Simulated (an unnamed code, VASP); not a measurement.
# SnPHO3: VASP beside the unnamed code, part 2 of 2

One calculation is typed for both programs; each brings its own data sets. How far apart do they land? The cell is taken from a series of runs on this material, whose earlier steps may have relaxed, scaled, displaced or heated it; both programs get it as it stands.

VASP 6.6.1 and the unnamed code.

So far. Step 2 (VASP: single point, HSE06): The run ends at a pressure of -2.80 GPa, with forces up to 0.89 eV/Å.

## (3) the unnamed code: single point, HSE06

Level of this step: the unnamed code beside VASP: Kohn-Sham DFT, plane waves, HSE06 (unnamed code).

The unnamed code runs on its PAW soft_1 files.

The same cell, functional and mesh now go to the unnamed code, which takes its cutoff from its data sets.

Contents of input.yaml:

```yaml
crystal:
  lattice:
    - [3.53785, -6.1734, 0.0]
    - [3.53785, 6.1734, 0.0]
    - [-2.4064519505, 0.0, 4.0161146174]
  atoms:
    - { symbol: Sn, position: [0.0346348397, 0.7576168482, 0.9413116492] }
    - { symbol: Sn, position: [0.7576168482, 0.0346348397, 0.4413116492] }
    - { symbol: H, position: [0.4125363365, 0.3019608886, 0.896928282] }
    - { symbol: H, position: [0.3019608886, 0.4125363365, 0.396928282] }
    - { symbol: P, position: [0.6386177545, 0.3656956079, 0.108934328] }
    - { symbol: P, position: [0.3656956079, 0.6386177545, 0.608934328] }
    - { symbol: O, position: [0.762687513, 0.6070401173, 0.4190579079] }
    - { symbol: O, position: [0.6070401173, 0.762687513, 0.9190579079] }
    - { symbol: O, position: [0.5656347291, 0.1431609431, 0.173991049] }
    - { symbol: O, position: [0.1431609431, 0.5656347291, 0.673991049] }
    - { symbol: O, position: [0.7922713772, 0.3988630448, 0.916646784] }
    - { symbol: O, position: [0.3988630448, 0.7922713772, 0.416646784] }
kpoints:
  mp_grid: { grid: [4, 4, 4] }
  band_path:
    path:
      - [0.0, 0.0, 0.0]
      - [0.0, 0.0, -0.5]
      - [-0.48091929, 0.48091929, -0.5]
      - [0.48091929, 0.51908071, -0.5]
      - [0.5, 0.5, -0.5]
      - [-0.5, 0.5, 0.0]
      - [0.0, 0.5, -0.5]
      - [0.0, 0.5, 0.0]
      - [0.1, 0.1, -0.1]
      - [0.0, 0.0, -0.45]
    npoints: 1
hamiltonian:
  xc: hse06
  pseudopotentials: { kind: paw, paw: { folder: soft_1 } }
scf:
  occupations: { method: fixed }
  n_extra_bands: 8
output:
  eigenvalues: true
  write_density: true
  write_potential: true
  elf: true
  volumetric_format: npy
```

On the command line:

```bash
$ dft run input.yaml --threads 2 --pin off --max-ram 92160MiB --backend cuda --events-out ev --progress --plain --runs-dir out --devices 1 --max-vram 13GiB
```

Numbers of over 12 decimals in the logs are rounded to 6 here.

The program printed:

```text
scf.n_extra_bands = 8 over 38 filled bands (N_el = 76.0): the run solves 46 bands
GPUs: using 1 of 1 available (devices: 1).
Engine: dft, x86_64-unknown-linux-gnu
Pseudopotentials: kind: paw
Pseudopotential: Sn, paw, valence charge 14, recommended cutoff 420 eV (normal), soft_1/Sn.paw
Pseudopotential: H, paw, valence charge 1, recommended cutoff 420 eV (normal), soft_1/H.paw
Pseudopotential: P, paw, valence charge 5, recommended cutoff 420 eV (normal), soft_1/P.paw
Pseudopotential: O, paw, valence charge 6, recommended cutoff 420 eV (normal), soft_1/O.paw
Functional definition: HSE06
  parameter a = 0.25
  parameter omega = 0.11/bohr
  exchange = pbe_x - a*pbe_x_sr(omega) + a*exact_x_sr(omega)
  correlation = pbe_c
davidson cushion auto → on  (no smearing: the cushion is to keep the highest requested band from converging to the state above it; pin scf.eigensolver.cushion to override)
device memory: the entry about to start is reckoned to put 2.4 GiB on a device that reports 55.3 GiB free (of which the cap on the GPU budget leaves the run 13.0 GiB)
GPU FFT provider: cuFFT
GPU libraries: cuBLAS 13.8.2, cuFFT 12.4.0, cuSOLVER 12.3.4
Crystal: 12 atoms, lattice volume = 175.428 Å³
Basis set: ecut = 420 eV, 3423 PW (Γ)
Bands: 46, of which v1, the nominal top of the filled ones, is band 38 counted from 1 (37 counted from 0)
Symmetry: 2 space group operations
Space group: Cc (ITA 9), of the structure as read, at distance tolerance 5.6e-5 Å
k-points: 24 of 64 (time reversal used)
Non-local potential: Sn, projectors of the file, l = 0: 2, l = 1: 2, l = 2: 2, l = 3: 1
Non-local potential: H, projectors of the file, l = 0: 2, l = 1: 1
Non-local potential: P, projectors of the file, l = 0: 2, l = 1: 2, l = 2: 1
Non-local potential: O, projectors of the file, l = 0: 2, l = 1: 2, l = 2: 1
PAW form: soft (Blöchl's): semilocal exchange-correlation on the pseudo side does not see the compensation charge
PAW frozen core: Sn, regenerated for the run's functional, and the local potential with it (the file was generated under x = pbe(κ = 0.804, μ = 0.219515), c = pbe(β = 0.066725))
PAW frozen core: P, regenerated for the run's functional, and the local potential with it (the file was generated under x = pbe(κ = 0.804, μ = 0.219515), c = pbe(β = 0.066725))
PAW frozen core: O, regenerated for the run's functional, and the local potential with it (the file was generated under x = pbe(κ = 0.804, μ = 0.219515), c = pbe(β = 0.066725))
PAW one-centre angular grid: Sn, 590 points (default); XC on 64 Gauss nodes
PAW one-centre angular grid: H, 110 points (default); XC on 64 Gauss nodes
PAW one-centre angular grid: P, 110 points (default); XC on 64 Gauss nodes
PAW one-centre angular grid: O, 110 points (default); XC on 96 Gauss nodes
Initial density: superposition of atomic densities (chi_scale 0.1, normalization cell, long waves kept (reshape's long-wave potential 0.29 eV rms))
Initial wavefunctions: pseudopotential atomic-orbital guess
GPU buffer pool allocated for 73728 grid points (all kernels)
GPU transforms: local potential and band sums: pruned to the plane-wave sphere, on 48×48×32
Functional: x = pbe(κ = 0.804, μ = 0.219515), c = pbe(β = 0.066725), warm-up for x = pbe(κ = 0.804, μ = 0.219515) + 0.25 (exact − pbe) at short range (hse, ω = 0.207870 Å⁻¹), c = pbe(β = 0.066725); HSE06 as pw.x's `hse` composes it (authors' and Libxc's form: `xc: wpbeh`)
SCF iter   1: F=—  HF=-17002.120964 eV  |F-HF|=—  |Δ(HF+E_count)|=         —  Δρ=7.83e-2  dr2=9.60e0  ethr=1.00e-1  ⟨swp⟩=5.1  Hψ=3691  notcnv=0
preconditioner: auto → none  [insulator: Δε(μ)=3.881 eV  Ē_g=16.890 eV  n_scr=42 (ndim 8)  ℏωp=24.4 eV  f_vac=0.044]
SCF iter   2: F=—  HF=-16999.834829 eV  |F-HF|=—  |Δ(HF+E_count)|=    2.29e0  Δρ=3.70e-2  dr2=1.41e0  ethr=1.26e-2  ⟨swp⟩=3.6  Hψ=3280  notcnv=0  defer=1
SCF iter   3: F=—  HF=-16999.654347 eV  |F-HF|=—  |Δ(HF+E_count)|=   1.80e-1  Δρ=1.73e-2  dr2=4.42e-1  ethr=1.85e-3  ⟨swp⟩=3.3  Hψ=3166  notcnv=0
SCF iter   4: F=—  HF=-16999.593308 eV  |F-HF|=—  |Δ(HF+E_count)|=   6.10e-2  Δρ=6.71e-3  dr2=5.30e-2  ethr=5.82e-4  ⟨swp⟩=3.0  Hψ=2864  notcnv=0
SCF iter   5: F=—  HF=-16999.590845 eV  |F-HF|=—  |Δ(HF+E_count)|=   2.46e-3  Δρ=2.92e-3  dr2=1.26e-2  ethr=6.98e-5  ⟨swp⟩=3.0  Hψ=3033  notcnv=0
iter 6 solved again at ethr=7.31e-7 eV; its pass at ethr=1.65e-5 eV (dr2=5.56e-4 eV) is discarded
SCF iter   6: F=-16999.588952 eV  HF=-16999.589010 eV  |F-HF|=5.83e-5  |Δ(HF+E_count)|=   1.83e-3  Δρ=7.49e-4  dr2=6.28e-4  ethr=7.31e-7  ⟨swp⟩=3.5  Hψ=5644  notcnv=0
SCF 1 stopped early in 6 iterations: F = -16999.588952 eV  dr2 = 6.28e-4
  greatest PAW one-centre occupation: 0.993 electrons in one spin orbital (limit 2), on the Sn atom at site 0 (counted from 0), in its partial waves of l = 2
device memory: the entry about to start is reckoned to put 2.8 GiB (of the 3.1 GiB reckoned in all, the device holds 0.3 GiB already) on a device that reports 54.3 GiB free (of which the cap on the GPU budget leaves the run 12.7 GiB)
GPU FFT provider: cuFFT
GPU libraries: cuBLAS 13.8.2, cuFFT 12.4.0, cuSOLVER 12.3.4
Initial density: handed on by an earlier stage of this run
Initial wavefunctions: those handed on with the density
GPU buffer pool allocated for 73728 grid points (all kernels)
GPU transforms: local potential and band sums: pruned to the plane-wave sphere, on 48×48×32
Functional: x = pbe(κ = 0.804, μ = 0.219515) + 0.25 (exact − pbe) at short range (hse, ω = 0.207870 Å⁻¹), c = pbe(β = 0.066725); HSE06 as pw.x's `hse` composes it (authors' and Libxc's form: `xc: wpbeh`)
Exchange kernel: α = 0.2500, screened, ω = 0.2079 Å⁻¹, Wigner–Seitz truncation, v(0) = 1045.8386 eV·Å³, q-mesh 4×4×4, nearest image of the exchange supercell L = 18.73 Å, pair-density grid 30×30×20, without the augmentation charges, whose exchange is taken in its separable form by FFT convolution over the k-point mesh (sized by the pseudopotential files, 40×45×27 at the most), smooth part of the exact exchange by density-matrix convolution in up to 6.57 GiB of GPU memory as planned if the GPU has room (build and FFT work areas not counted)
Frozen-core exchange: fock
SCF iter   1: F=—  HF=-17007.632449 eV  |F-HF|=—  |Δ(HF+E_count)|=         —  Δρ=7.61e-3  dr2=9.19e-2  ethr=8.27e-6  ⟨swp⟩=7.3  Hψ=5699  notcnv=0
preconditioner: auto → none  [insulator: Δε(μ)=4.550 eV  Ē_g=18.646 eV  n_scr=42 (ndim 8)  ℏωp=24.4 eV  f_vac=0.117]
SCF iter   2: F=—  HF=-17007.603523 eV  |F-HF|=—  |Δ(HF+E_count)|=   2.89e-2  Δρ=3.22e-3  dr2=1.34e-2  ethr=8.27e-6  ⟨swp⟩=4.0  Hψ=4132  notcnv=0
SCF iter   3: F=—  HF=-17007.631515 eV  |F-HF|=—  |Δ(HF+E_count)|=   2.80e-2  Δρ=2.13e-3  dr2=8.71e-3  ethr=8.27e-6  ⟨swp⟩=4.0  Hψ=3746  notcnv=0
SCF iter   4: F=—  HF=-17007.629048 eV  |F-HF|=—  |Δ(HF+E_count)|=   2.47e-3  Δρ=4.97e-4  dr2=7.25e-4  ethr=8.27e-6  ⟨swp⟩=3.4  Hψ=3132  notcnv=0
SCF iter   5: F=—  HF=-17007.628916 eV  |F-HF|=—  |Δ(HF+E_count)|=   1.32e-4  Δρ=7.75e-5  dr2=8.09e-5  ethr=6.73e-7  ⟨swp⟩=3.0  Hψ=2865  notcnv=0
SCF iter   6: F=—  HF=-17007.629597 eV  |F-HF|=—  |Δ(HF+E_count)|=   6.81e-4  Δρ=3.02e-4  dr2=1.53e-4  ethr=1.16e-8  ⟨swp⟩=6.7  Hψ=4912  notcnv=0  defer=14
SCF iter   7: F=-17007.629554 eV  HF=-17007.629555 eV  |F-HF|=9.68e-7  |Δ(HF+E_count)|=   4.27e-5  Δρ=2.79e-5  dr2=2.67e-6  ethr=1.16e-8  ⟨swp⟩=4.1  Hψ=4286  notcnv=0
SCF 2 stopped early in 7 iterations: F = -17007.629554 eV  dr2 = 2.67e-6
  greatest PAW one-centre occupation: 0.994 electrons in one spin orbital (limit 2), on the Sn atom at site 1 (counted from 0), in its partial waves of l = 2
hybrid outer 1: dexx = +3.373e-2 eV, tail = 1.17e-4 eV
GPU FFT provider: cuFFT
GPU libraries: cuBLAS 13.8.2, cuFFT 12.4.0, cuSOLVER 12.3.4
GPU buffer pool allocated for 73728 grid points (all kernels)
GPU transforms: local potential and band sums: pruned to the plane-wave sphere, on 48×48×32
Exchange kernel: α = 0.2500, screened, ω = 0.2079 Å⁻¹, Wigner–Seitz truncation, v(0) = 1045.8386 eV·Å³, q-mesh 4×4×4, nearest image of the exchange supercell L = 18.73 Å, pair-density grid 30×30×20, without the augmentation charges, whose exchange is taken in its separable form by FFT convolution over the k-point mesh (sized by the pseudopotential files, 40×45×27 at the most), smooth part of the exact exchange by density-matrix convolution in up to 6.57 GiB of GPU memory as planned if the GPU has room (build and FFT work areas not counted)
Frozen-core exchange: fock
SCF iter   1: F=—  HF=-17007.629049 eV  |F-HF|=—  |Δ(HF+E_count)|=         —  Δρ=5.84e-5  dr2=4.98e-6  ethr=7.68e-7  ⟨swp⟩=3.4  Hψ=2647  notcnv=0
preconditioner: auto → none  [insulator: Δε(μ)=4.547 eV  Ē_g=18.610 eV  n_scr=42 (ndim 8)  ℏωp=24.4 eV  f_vac=0.121]
SCF iter   2: F=—  HF=-17007.629050 eV  |F-HF|=—  |Δ(HF+E_count)|=   8.50e-7  Δρ=2.32e-5  dr2=7.10e-7  ethr=4.80e-9  ⟨swp⟩=5.0  Hψ=4241  notcnv=0
SCF iter   3: F=—  HF=-17007.629051 eV  |F-HF|=—  |Δ(HF+E_count)|=   1.66e-6  Δρ=1.24e-5  dr2=1.42e-7  ethr=6.27e-10  ⟨swp⟩=5.5  Hψ=3771  notcnv=0
iter 4 solved again at ethr=1.44e-11 eV; its pass at ethr=1.64e-10 eV (dr2=1.10e-8 eV) is discarded
SCF iter   4: F=-17007.629051 eV  HF=-17007.629051 eV  |F-HF|=1.78e-10  |Δ(HF+E_count)|=   1.47e-8  Δρ=4.54e-6  dr2=1.60e-8  ethr=1.44e-11  ⟨swp⟩=3.0  Hψ=5151  notcnv=0
SCF 3 converged in 4 iterations: F = -17007.629051 eV  dr2 = 1.60e-8
hybrid outer 2: dexx = +1.827e-6 eV, tail = 6.98e-8 eV, Δε = 3.36e-3 eV (about 1.13e-4 eV left of the loop's levels)
device memory: the entry about to start is reckoned to put 1.1 GiB on a device that reports 38.9 GiB free (of which the cap on the GPU budget leaves the run 13.0 GiB)
NSCF: frozen V_eff on 10 k-points
hybrid SCF converged: 2 outer / 11 inner (+6 warm-up), last move |dexx| = 1.83e-6 eV, tail = 6.98e-8 eV
Stability not checked: this state was not tested for a lower state beside it, because the functional holds exact exchange (a hybrid, or Hartree-Fock), whose exchange loop this test does not read (fock_operator; see scf.lower_state_search)
Free energy (F): -17007.629051 eV
Frozen-core exchange: fock
Harris-Foulkes:  -17007.629051 eV  (|F-HF|=1.78e-10)
Internal energy: -17007.629051 eV  (E = F + TS)
E sigma→0 (E₀):  -17007.629051 eV
Fermi energy:    3.919946 eV
--- Per-component energies (eV) ---
  E_band       = -605.652098
  E_kinetic    = 1537.959754
  E_local      = -6088.702641  (includes V_loc(G=0)·N_el)
  E_nonlocal   = 651.252198
  E_hartree    = 2609.474001
  E_xc         = -681.731933
  E_vxc        = -685.877299  (∫ρ·V_xc dr)
  E_exx        = -211.278292  (= α·E_x^exact, valence–valence)
  E_paw        = -10796.418510  (= ΣΔE_a)
  E_vpaw       = -816.678050  (= ΣTr[D̂ρ^β])
  E_aug_tail   = 0.003060  (compensation charges beyond the density's cutoff)
  E_ewald      = -4028.393175
  E_core_change = 0.206489  (= ΣΔE_core)
  E_smearing   = -0.000000  (= −TS)
  E_closure    = -0.000000  (closes the sum)
  Σ components = -17007.629051   (vs F -17007.629051, Δ=0.00e0)
--- Band table (eV; the first three rows and the last of 24) ---
  k-point 0: bands = [... 34 lower, 1.6349, 1.6421, 2.8651, 3.9199, 8.7066, 10.0193, 10.0877, 10.3183, ... 4 higher]
  k-point 1: bands = [... 34 lower, 1.5650, 1.9371, 2.7151, 3.5937, 8.7025, 9.3386, 10.0873, 10.7078, ... 4 higher]
  k-point 2: bands = [... 34 lower, 1.9723, 1.9723, 2.9747, 2.9747, 8.4675, 8.4675, 10.5413, 10.5413, ... 4 higher]
  k-point 23: bands = [... 34 lower, 1.9729, 1.9729, 3.0386, 3.0386, 8.5251, 8.5251, 10.0143, 10.0143, ... 4 higher]
```

Wall time 65 s (1 × NVIDIA H100 80GB HBM3 (shared by up to 6 runs) with 2 threads of AMD EPYC 7R13 (Zen 3), shared host); peak memory 1.6 GiB.

## (4) Side by side

Known differences besides the potentials themselves: exact exchange at q = 0 is treated differently, which shows on coarse meshes; VASP keeps PBE cores, the unnamed code makes them for the functional; fixed occupations in the unnamed code, narrow Gaussian smearing in VASP; the cutoff is 420 eV in the unnamed code and 520 eV in VASP; VASP takes a coarser grid for exact exchange (PRECFOCK = Fast). Total energies have different zeros and are not compared.

Both answers:

```csv
quantity,unnamed code,VASP,difference
gap on the k mesh (eV),4.548,4.523,+0.024
```

A gap on the mesh is an upper bound, since the band edges may lie between its points.

## (5) Summary of results

| Item | Value |
| --- | --- |
| difference in gap on the k mesh (single point, HSE06) | 0.024 eV |

In words: The difference in gap on the k mesh is 0.024 eV (single point, HSE06), within the 0.08 eV picked in this series as the mark of a large difference. Such differences can come from data sets, numerical settings and the points named under the comparisons, not from the functional's error against experiment.

[Lines on the potential files, build, host, timing and source positions are cut from VASP's logs without a mark.]

[Logs are printed without paths, hosts, clocks, repeated set-up lines and the standing remarks that a program may print on its own settings, such as how far it seeks lower states.]

[Hosts, paths, dates, database ids (printed as entryN), source tags and the programs' standing remarks are cut or masked in the printed files.]

[VASP runs that did not converge can be left out without a line of their own.]
